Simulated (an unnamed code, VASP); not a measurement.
# C (Diamond) in two plane-wave programs

One calculation is typed for both programs; each brings its own data sets. How far apart do they land? The cell is taken from a series of runs on this material, whose earlier steps may have relaxed, scaled, displaced or heated it; both programs get it as it stands.

Main program and level: unnamed code; plane waves, with VASP 6.6.1 beside it; PBE.

## 1. Set-up

Symmetry: I4_1/amd, No. 141, tetragonal system. The conventional cell has a = 2.551 Å, b = 2.551 Å, c = 3.563 Å, α = 90.00°, β = 90.00°, γ = 90.00°. Nearest to C lie 4 C at 1.56 Å.

## 2. VASP: zone-centre phonons, PBE, pair 1

Second derivatives magnify differences that forces hide, and they need a tight electronic threshold.

Lines of VASP's logs that name or quote its potential files are left out.

Contents of INCAR:

```
SYSTEM = C
PREC = Accurate
ENCUT = 600
EDIFF = 1E-08
NELM = 120
ISMEAR = 0
SIGMA = 0.01
LREAL = .FALSE.
ALGO = Normal
GGA = PE
NBANDS = 10
LORBIT = 11
LWAVE = .FALSE.
LCHARG = .FALSE.
ISIF = 2
IBRION = 8
LEPSILON = .TRUE.
LASPH = .TRUE.
GGA_COMPAT = .FALSE.
EFERMI = MIDGAP
KPAR = 2
```

Contents of POSCAR:

```
C
1.0
    0.0000000000      1.8036727152      1.7816440988
    1.8036727152      0.0000000000      1.7816440988
    1.8036727152      1.8036727152      0.0000000000
C
2
Direct
    0.5000000000      0.5000000000      0.5000000000
    0.7500000000      0.7500000000      0.7500000000
```

Contents of KPOINTS:

```
Automatic mesh
0
Gamma
12 12 12
0 0 0
```

PAW data sets: C (PBE family, release 64).

Started as:

```sh
$ mpirun -np 2 vasp_std
```

Numbers of over 12 decimals in the logs are rounded to 6 here.

Output:

```text
[banner, memory and clock lines left out]
running    2 mpi-ranks, on    1 nodes
 distrk:  each k-point on    1 cores,    2 groups
 distr:  one band on    1 cores,    1 groups

 POSCAR found type information on POSCAR C
 POSCAR found :  1 types and       2 ions
 LDA part: xc-table for (Slater+PW92), standard interpolation
 POSCAR, INCAR and KPOINTS ok, starting setup
 FFT: planning ... GRIDC
 FFT: planning ... GRID_SOFT
 FFT: planning ... GRID
 WAVECAR not read
 entering main loop
       N       E                     dE             d eps       ncg     rms          rms(c)
DAV:   1     0.353653181843E+01    0.35365E+01   -0.52215E+03  3364   0.857E+02
DAV:   2    -0.183580618403E+02   -0.21895E+02   -0.21042E+02  4434   0.138E+02
DAV:   3    -0.187786018753E+02   -0.42054E+00   -0.41951E+00  3866   0.158E+01
DAV:   4    -0.187795354230E+02   -0.93355E-03   -0.93347E-03  3540   0.850E-01
DAV:   5    -0.187795366110E+02   -0.11881E-05   -0.11880E-05  3724   0.302E-02    0.537E+00
DAV:   6    -0.183322064823E+02    0.44733E+00   -0.24943E-01  3392   0.373E+00    0.320E+00
DAV:   7    -0.181815484896E+02    0.15066E+00   -0.30370E-01  3562   0.417E+00    0.717E-01
DAV:   8    -0.181832409239E+02   -0.16924E-02   -0.75591E-03  3400   0.697E-01    0.426E-02
DAV:   9    -0.181832768862E+02   -0.35962E-04   -0.65025E-05  3968   0.690E-02    0.230E-02
DAV:  10    -0.181832970960E+02   -0.20210E-04   -0.16129E-05  3420   0.383E-02    0.483E-03
DAV:  11    -0.181832971121E+02   -0.16181E-07   -0.20683E-07  4136   0.443E-03    0.619E-04
DAV:  12    -0.181832970574E+02    0.54795E-07   -0.19445E-08  3530   0.149E-03    0.218E-04
DAV:  13    -0.181832970525E+02    0.48652E-08   -0.59249E-10  1848   0.218E-04
   1 F= -.18183297E+02 E0= -.18183297E+02  d E =0.000000E+00
 Linear response reoptimize wavefunctions to high precision
DAV:   1    -0.181832970556E+02   -0.30638E-08   -0.37352E-11  2220   0.661E-05
DAV:   2    -0.181832970556E+02   -0.90949E-11   -0.14114E-12  1708   0.127E-05
 Linear response G [H, r] |phi>, progress :
  Direction:   1
       N       E                     dE             d eps       ncg     rms
RMM:   1    -0.318733967798E+02   -0.31873E+02   -0.36220E+00  7673   0.441E+01
RMM:   2    -0.308738759541E+02    0.99952E+00   -0.10137E+00  5152   0.876E+00
RMM:   3    -0.308837302372E+02   -0.98543E-02   -0.37303E-03  5441   0.530E-01
RMM:   4    -0.308838254262E+02   -0.95189E-04   -0.33148E-05  5692   0.430E-02
RMM:   5    -0.308838274145E+02   -0.19883E-05   -0.10618E-05  5643   0.456E-03
RMM:   6    -0.308838275175E+02   -0.10306E-06   -0.11099E-05  5281   0.921E-04
RMM:   7    -0.308838275224E+02   -0.48876E-08   -0.11141E-05  4279   0.554E-04
RMM:   8    -0.308838275307E+02   -0.83477E-08   -0.11147E-05  4082   0.520E-04
RMM:   9    -0.308838274654E+02    0.65342E-07   -0.11000E-05  3690   0.518E-04
RMM:  10    -0.308838274020E+02    0.63383E-07   -0.97795E-06  2998   0.516E-04
 Linear response G [H, r] |phi>, progress :
  Direction:   2
       N       E                     dE             d eps       ncg     rms
RMM:   1    -0.290350622933E+02   -0.29035E+02   -0.31184E+00  7534   0.419E+01
RMM:   2    -0.277545892637E+02    0.12805E+01   -0.79131E-01  5116   0.762E+00
RMM:   3    -0.277580706164E+02   -0.34814E-02   -0.42738E-03  5421   0.464E-01
RMM:   4    -0.277580469234E+02    0.23693E-04   -0.30673E-05  5682   0.391E-02
RMM:   5    -0.277580469171E+02    0.62947E-08    0.73010E-06  5622   0.413E-03
RMM:   6    -0.277580469194E+02   -0.22725E-08    0.77115E-06  5243   0.936E-04
RMM:   7    -0.277580469334E+02   -0.14008E-07    0.75981E-06  4259   0.617E-04
RMM:   8    -0.277580469251E+02    0.82747E-08    0.75493E-06  4003   0.591E-04
RMM:   9    -0.277580469375E+02   -0.12325E-07    0.75582E-06  3655   0.591E-04
RMM:  10    -0.277580469910E+02   -0.53567E-07    0.72139E-06  3105   0.588E-04
 Linear response G [H, r] |phi>, progress :
  Direction:   3
       N       E                     dE             d eps       ncg     rms
RMM:   1    -0.305808105732E+02   -0.30581E+02   -0.17158E+00  7496   0.432E+01
RMM:   2    -0.293274346936E+02    0.12534E+01   -0.93651E-01  5106   0.828E+00
RMM:   3    -0.293327290481E+02   -0.52944E-02   -0.45487E-03  5413   0.503E-01
RMM:   4    -0.293327208189E+02    0.82292E-05   -0.47541E-05  5649   0.418E-02
RMM:   5    -0.293327203824E+02    0.43653E-06   -0.14544E-06  5580   0.445E-03
RMM:   6    -0.293327203656E+02    0.16772E-07   -0.53341E-07  5218   0.947E-04
RMM:   7    -0.293327204316E+02   -0.65978E-07   -0.70624E-07  4184   0.591E-04
RMM:   8    -0.293327204358E+02   -0.42558E-08   -0.83036E-07  3892   0.559E-04
RMM:   9    -0.293327204421E+02   -0.63027E-08   -0.95120E-07  3551   0.557E-04
RMM:  10    -0.293327204428E+02   -0.70855E-09   -0.13348E-06  2931   0.552E-04
 Linear response to external field (no local field effect), progress :
  Direction:   1
       N       E                     dE             d eps       ncg     rms          rms(c)
RMM:   1    -0.176367689239E+00   -0.17637E+00   -0.66731E-01  7228   0.223E+00
RMM:   2    -0.180692973720E+00   -0.43253E-02   -0.10853E-03  5210   0.269E-01
RMM:   3    -0.180697407031E+00   -0.44333E-05   -0.34241E-06  5233   0.115E-02
RMM:   4    -0.180697428096E+00   -0.21065E-07   -0.16383E-08  5149   0.779E-04
RMM:   5    -0.180697428129E+00   -0.32249E-10   -0.13676E-09  3780   0.620E-05
[...]
RMM:   3    -0.156925108709E+00   -0.38316E-05   -0.29929E-06  5226   0.108E-02
RMM:   4    -0.156925127711E+00   -0.19002E-07   -0.13466E-08  5144   0.760E-04
RMM:   5    -0.156925127783E+00   -0.71712E-10   -0.54317E-10  3687   0.615E-05
 change of polarisation eV/A/(eV/A) component  3 :     0.114    -0.075     0.314
 dielectric tensor                  component  3 :     1.777    -1.171     5.899
 Linear response to external field, progress :
  Direction:   1
       N       E                     dE             d eps       ncg     rms          rms(c)
RMM:   1    -0.157660540484E+00   -0.15766E+00   -0.58548E-01 12421   0.213E+00
RMM:   2    -0.161500695220E+00   -0.38402E-02   -0.95451E-04  8893   0.255E-01    0.731E-01
RMM:   3    -0.160992667512E+00    0.50803E-03   -0.66182E-04  8911   0.203E-01    0.436E-01
RMM:   4    -0.169641260843E+00   -0.86486E-02   -0.10342E-03  8868   0.262E-01    0.380E-02
RMM:   5    -0.170390486554E+00   -0.74923E-03   -0.17405E-05  8984   0.329E-02    0.369E-03
RMM:   6    -0.170420228473E+00   -0.29742E-04   -0.13780E-07  9334   0.349E-03    0.202E-03
RMM:   7    -0.170439193576E+00   -0.18965E-04   -0.12502E-07  9101   0.346E-03    0.135E-04
RMM:   8    -0.170439634785E+00   -0.44121E-06   -0.10452E-09  8432   0.127E-04    0.410E-05
RMM:   9    -0.170439646012E+00   -0.11226E-07   -0.92152E-10  7629   0.882E-05    0.176E-06
 change of polarisation eV/A/(eV/A) component  1 :     0.316     0.044     0.093
 dielectric tensor                  component  1 :     5.932     0.683     1.458
 Linear response to external field, progress :
  Direction:   2
       N       E                     dE             d eps       ncg     rms          rms(c)
RMM:   1    -0.157660556259E+00   -0.15766E+00   -0.58548E-01 12421   0.213E+00
RMM:   2    -0.161500712553E+00   -0.38402E-02   -0.95446E-04  8893   0.255E-01    0.731E-01
RMM:   3    -0.160992578591E+00    0.50813E-03   -0.66168E-04  8910   0.203E-01    0.436E-01
RMM:   4    -0.169641296642E+00   -0.86487E-02   -0.10341E-03  8868   0.262E-01    0.380E-02
RMM:   5    -0.170390494314E+00   -0.74920E-03   -0.17403E-05  8983   0.329E-02    0.369E-03
RMM:   6    -0.170420246276E+00   -0.29752E-04   -0.13654E-07  9332   0.349E-03    0.202E-03
RMM:   7    -0.170439209875E+00   -0.18964E-04   -0.12363E-07  9083   0.346E-03    0.135E-04
RMM:   8    -0.170439651346E+00   -0.44147E-06   -0.29403E-10  8434   0.127E-04    0.410E-05
RMM:   9    -0.170439661993E+00   -0.10647E-07   -0.22031E-10  7622   0.885E-05    0.175E-06
 change of polarisation eV/A/(eV/A) component  2 :     0.044     0.316     0.001
 dielectric tensor                  component  2 :     0.683     5.932     0.014
 Linear response to external field, progress :
  Direction:   3
       N       E                     dE             d eps       ncg     rms          rms(c)
RMM:   1    -0.153388196633E+00   -0.15339E+00   -0.56013E-01  7074   0.211E+00
RMM:   2    -0.156921277073E+00   -0.35331E-02   -0.92532E-04  5175   0.252E-01    0.716E-01
RMM:   3    -0.156426281482E+00    0.49500E-03   -0.66693E-04  5181   0.202E-01    0.427E-01
RMM:   4    -0.164781202368E+00   -0.83549E-02   -0.10253E-03  5149   0.260E-01    0.393E-02
RMM:   5    -0.165565627698E+00   -0.78443E-03   -0.17903E-05  5205   0.333E-02    0.372E-03
RMM:   6    -0.165595344157E+00   -0.29716E-04   -0.14062E-07  5451   0.353E-03    0.203E-03
RMM:   7    -0.165615144558E+00   -0.19800E-04   -0.12595E-07  5274   0.349E-03    0.133E-04
RMM:   8    -0.165615505191E+00   -0.36063E-06   -0.55464E-10  4887   0.129E-04    0.406E-05
RMM:   9    -0.165615557000E+00   -0.51809E-07   -0.43753E-10  4363   0.890E-05    0.176E-06
 change of polarisation eV/A/(eV/A) component  3 :     0.113    -0.074     0.307
 dielectric tensor                  component  3 :     1.759    -1.158     5.794
 Linear response DOF=           2
 Linear response progress:
  Degree of freedom:   1/  2
       N       E                     dE             d eps       ncg     rms          rms(c)
RMM:   1    -0.119853528996E+00   -0.11985E+00   -0.16106E-02 23282   0.206E+00
RMM:   2    -0.110487787839E+00    0.93657E-02   -0.20716E-03 14489   0.391E-01    0.172E-01
RMM:   3    -0.110728009825E+00   -0.24022E-03   -0.14890E-04 14383   0.972E-02    0.957E-02
RMM:   4    -0.111465005562E+00   -0.73700E-03   -0.17908E-04 14305   0.102E-01    0.135E-02
RMM:   5    -0.111403546393E+00    0.61459E-04   -0.23483E-06 15548   0.146E-02    0.102E-03
RMM:   6    -0.111401378282E+00    0.21681E-05   -0.53539E-08 15668   0.996E-04    0.539E-04
RMM:   7    -0.111397668451E+00    0.37098E-05   -0.76540E-08 15867   0.594E-04    0.651E-05
RMM:   8    -0.111397720425E+00   -0.51974E-07   -0.89108E-08 16350   0.121E-04    0.149E-05
RMM:   9    -0.111397548258E+00    0.17217E-06   -0.81786E-08 16493   0.664E-05    0.378E-06
RMM:  10    -0.111397555085E+00   -0.68271E-08   -0.75489E-08 15052   0.512E-05    0.213E-07
 first order change of Fermi-energy  -0.10109E-04
 force on displaced ion       1 direction 1 : -35.508  -0.000  -0.000
 Born effective charge ion    1 direction 1 :   0.000   0.000   0.000
 Linear response progress:
  Degree of freedom:   2/  2
       N       E                     dE             d eps       ncg     rms          rms(c)
RMM:   1    -0.118797820932E+00   -0.11880E+00   -0.11475E-02 13331   0.204E+00
RMM:   2    -0.110508230099E+00    0.82896E-02   -0.19786E-03  8525   0.382E-01    0.170E-01
RMM:   3    -0.110750971744E+00   -0.24274E-03   -0.14597E-04  8403   0.955E-02    0.947E-02
RMM:   4    -0.111479498018E+00   -0.72853E-03   -0.17122E-04  8319   0.101E-01    0.136E-02
RMM:   5    -0.111420269112E+00    0.59229E-04   -0.27673E-06  9072   0.147E-02    0.103E-03
RMM:   6    -0.111417958795E+00    0.23103E-05   -0.27351E-08  9158   0.101E-03    0.533E-04
RMM:   7    -0.111414117233E+00    0.38416E-05   -0.60360E-09  9250   0.622E-04    0.749E-05
RMM:   8    -0.111414101252E+00    0.15981E-07   -0.81324E-09  9540   0.131E-04    0.154E-05
RMM:   9    -0.111413931391E+00    0.16986E-06   -0.10411E-08  9656   0.708E-05    0.390E-06
RMM:  10    -0.111413943541E+00   -0.12150E-07   -0.15408E-08  8744   0.536E-05    0.512E-07
RMM:  11    -0.111413942844E+00    0.69635E-09   -0.25771E-08  7837   0.500E-05    0.886E-08
 first order change of Fermi-energy   0.42062E-03
 force on displaced ion       1 direction 3 :   0.000   0.000 -36.007
 Born effective charge ion    1 direction 3 :   0.000   0.000  -0.000
 Born effective charges drift removed
 Linear response finished
```

From OUTCAR (step 2):

```text
ion  position               nearest neighbor table
   1  0.500  0.500  0.500-   2 1.56   2 1.56   2 1.56   2 1.56
   2  0.750  0.750  0.750-   1 1.56   1 1.56   1 1.56   1 1.56

  LATTYP: Found a body centered tetragonal cell.
 ALAT       =     2.5507784159
 C/A-ratio  =     1.3969414887

 Subroutine GETGRP returns: Found 16 space group operations
 (whereof  8 operations were pure point group operations)

The static configuration has the point symmetry D_2d.
 The point group associated with its full space group is D_4h.

 Found    163 irreducible k-points:

   k-points           NKPTS =    163   k-points in BZ     NKDIM =    163   number of bands    NBANDS=     10

   dimension x,y,z NGX =    20 NGY =   20 NGZ =   20
   dimension x,y,z NGXF=    40 NGYF=   40 NGZF=   40

   ENCUT  =  600.0 eV  44.10 Ry    6.64 a.u.   5.06  5.06  5.09*2*pi/ulx,y,z

   NELECT =       8.0000    total number of electrons

 k-points in reciprocal lattice and weights: Automatic mesh
   0.00000000  0.00000000  0.00000000       0.001
   0.08333333  0.00000000  0.00000000       0.005
   0.16666667  0.00000000  0.00000000       0.005
   0.25000000 -0.00000000  0.00000000       0.005
   0.33333333  0.00000000  0.00000000       0.005
   0.41666667 -0.00000000  0.00000000       0.005
   0.50000000 -0.00000000  0.00000000       0.002
   0.08333333  0.08333333  0.00000000       0.001
   0.16666667  0.08333333  0.00000000       0.005
[...]
-0.33333333  0.16666667  0.50000000       0.002
  -0.25000000  0.25000000  0.50000000       0.001

 average (electrostatic) potential at core
       1 -45.6994       2 -45.6994

  Total       -0.8025550     -0.8025550     -0.0043934      0.0000000     -0.0000000      0.0000000
  in kB     -110.9223276   -110.9223276     -0.6072176      0.0000000     -0.0000000      0.0000000
  external PRESSURE =     -74.1506243 kB  Pullay stress =       0.0000000 kB

  energy-cutoff  :      600.00
  volume of cell :       11.59
      direct lattice vectors                 reciprocal lattice vectors
     0.000000000  1.803672715  1.781644099    -0.277212155  0.277212155  0.280639663
     1.803672715  0.000000000  1.781644099     0.277212155 -0.277212155  0.280639663
     1.803672715  1.803672715  0.000000000     0.277212155  0.277212155 -0.280639663

 POSITION                                       TOTAL-FORCE (eV/Angst)
 -----------------------------------------------------------------------------------
      1.80367      1.80367      1.78164         0.000000     -0.000000      0.000000
      2.70551      2.70551      2.67247        -0.000000      0.000000      0.000000
 -----------------------------------------------------------------------------------
    total drift:                                0.000000     -0.000000      0.000000

 MACROSCOPIC STATIC DIELECTRIC TENSOR (including local field effects in DFT)
 ------------------------------------------------------
           5.932426     0.000000     0.000000
           0.000000     5.932426     0.000000
           0.000000     0.000000     5.793720
 ------------------------------------------------------

 PIEZOELECTRIC TENSOR (including local field effects)  for field in x, y, z        (C/m^2)
          XX          YY          ZZ          XY          YZ          ZX
  --------------------------------------------------------------------------------
  x    -0.00000     0.00000     0.00000     0.00000     0.00000     0.00000
  y    -0.00000    -0.00000     0.00000     0.00000     0.00000     0.00000
  z     0.00000     0.00000     0.00000     0.00000     0.00000     0.00000

 BORN EFFECTIVE CHARGES (including local field effects) (in |e|, cummulative output)
 ---------------------------------------------------------------------------------
 ion    1
    1     0.00000     0.00000     0.00000
    2     0.00000     0.00000     0.00000
    3     0.00000     0.00000     0.00000
 ion    2
    1     0.00000     0.00000     0.00000
    2     0.00000     0.00000     0.00000
    3     0.00000     0.00000     0.00000

 Eigenvectors and eigenvalues of the dynamical matrix
 ----------------------------------------------------

   1 f  =   38.280035 THz   240.520553 2PiTHz 1276.884519 cm-1   158.313432 meV
             X         Y         Z           dx          dy          dz
      1.803673  1.803673  1.781644     0.000000   -0.000000    0.707107
      2.705509  2.705509  2.672466    -0.000000    0.000000   -0.707107

   2 f  =   38.013594 THz   238.846456 2PiTHz 1267.997014 cm-1   157.211523 meV
             X         Y         Z           dx          dy          dz
      1.803673  1.803673  1.781644    -0.697544    0.115898    0.000000
      2.705509  2.705509  2.672466     0.697544   -0.115898   -0.000000

   3 f  =   38.013594 THz   238.846456 2PiTHz 1267.997014 cm-1   157.211523 meV
             X         Y         Z           dx          dy          dz
      1.803673  1.803673  1.781644    -0.115898   -0.697544   -0.000000
      2.705509  2.705509  2.672466     0.115898    0.697544    0.000000

   4 f  =    0.000000 THz     0.000002 2PiTHz    0.000011 cm-1     0.000001 meV
             X         Y         Z           dx          dy          dz
      1.803673  1.803673  1.781644     0.707107   -0.000000   -0.000000
      2.705509  2.705509  2.672466     0.707107    0.000000   -0.000000

   5 f/i=    0.000000 THz     0.000001 2PiTHz    0.000007 cm-1     0.000001 meV
             X         Y         Z           dx          dy          dz
      1.803673  1.803673  1.781644    -0.000000   -0.403893   -0.580405
      2.705509  2.705509  2.672466    -0.000000   -0.403893   -0.580405

   6 f/i=    0.000001 THz     0.000005 2PiTHz    0.000027 cm-1     0.000003 meV
             X         Y         Z           dx          dy          dz
      1.803673  1.803673  1.781644     0.000000    0.580405   -0.403893
      2.705509  2.705509  2.672466    -0.000000    0.580405   -0.403893

 MACROSCOPIC STATIC DIELECTRIC TENSOR IONIC CONTRIBUTION
 ------------------------------------------------------
           0.000000     0.000000     0.000000
           0.000000     0.000000     0.000000
           0.000000     0.000000     0.000000
 ------------------------------------------------------

 ELASTIC MODULI CONTR FROM IONIC RELAXATION (kBar)
 Direction    XX          YY          ZZ          XY          YZ          ZX
 --------------------------------------------------------------------------------
 XX           0.0000      0.0000      0.0000      0.0000      0.0000      0.0000
 YY           0.0000      0.0000      0.0000      0.0000      0.0000      0.0000
 ZZ           0.0000      0.0000      0.0000      0.0000      0.0000      0.0000
 XY           0.0000      0.0000      0.0000    -15.6384      0.0000      0.0000
 YZ           0.0000      0.0000      0.0000      0.0000    -10.4015      0.0000
 ZX           0.0000      0.0000      0.0000      0.0000      0.0000    -13.5374
 --------------------------------------------------------------------------------

 PIEZOELECTRIC TENSOR IONIC CONTR  for field in x, y, z        (C/m^2)
          XX          YY          ZZ          XY          YZ          ZX
  --------------------------------------------------------------------------------
  x     0.00000     0.00000     0.00000     0.00000     0.00000     0.00000
  y     0.00000     0.00000     0.00000     0.00000     0.00000     0.00000
  z     0.00000     0.00000     0.00000     0.00000     0.00000     0.00000
```

The gap is read on the k-mesh alone, so it is an upper bound where the band edges lie off the mesh. Energies printed during the response cycles are not total energies of the cell.

[end of part 1 of 3]

[Lines on the potential files, build, host, timing and source positions are cut from VASP's logs without a mark.]

[Logs are printed without paths, hosts, clocks, repeated set-up lines and the standing remarks that a program may print on its own settings, such as how far it seeks lower states.]

[Hosts, paths, dates, database ids (printed as entryN), source tags and the programs' standing remarks are cut or masked in the printed files.]

[VASP runs that did not converge can be left out without a line of their own.]
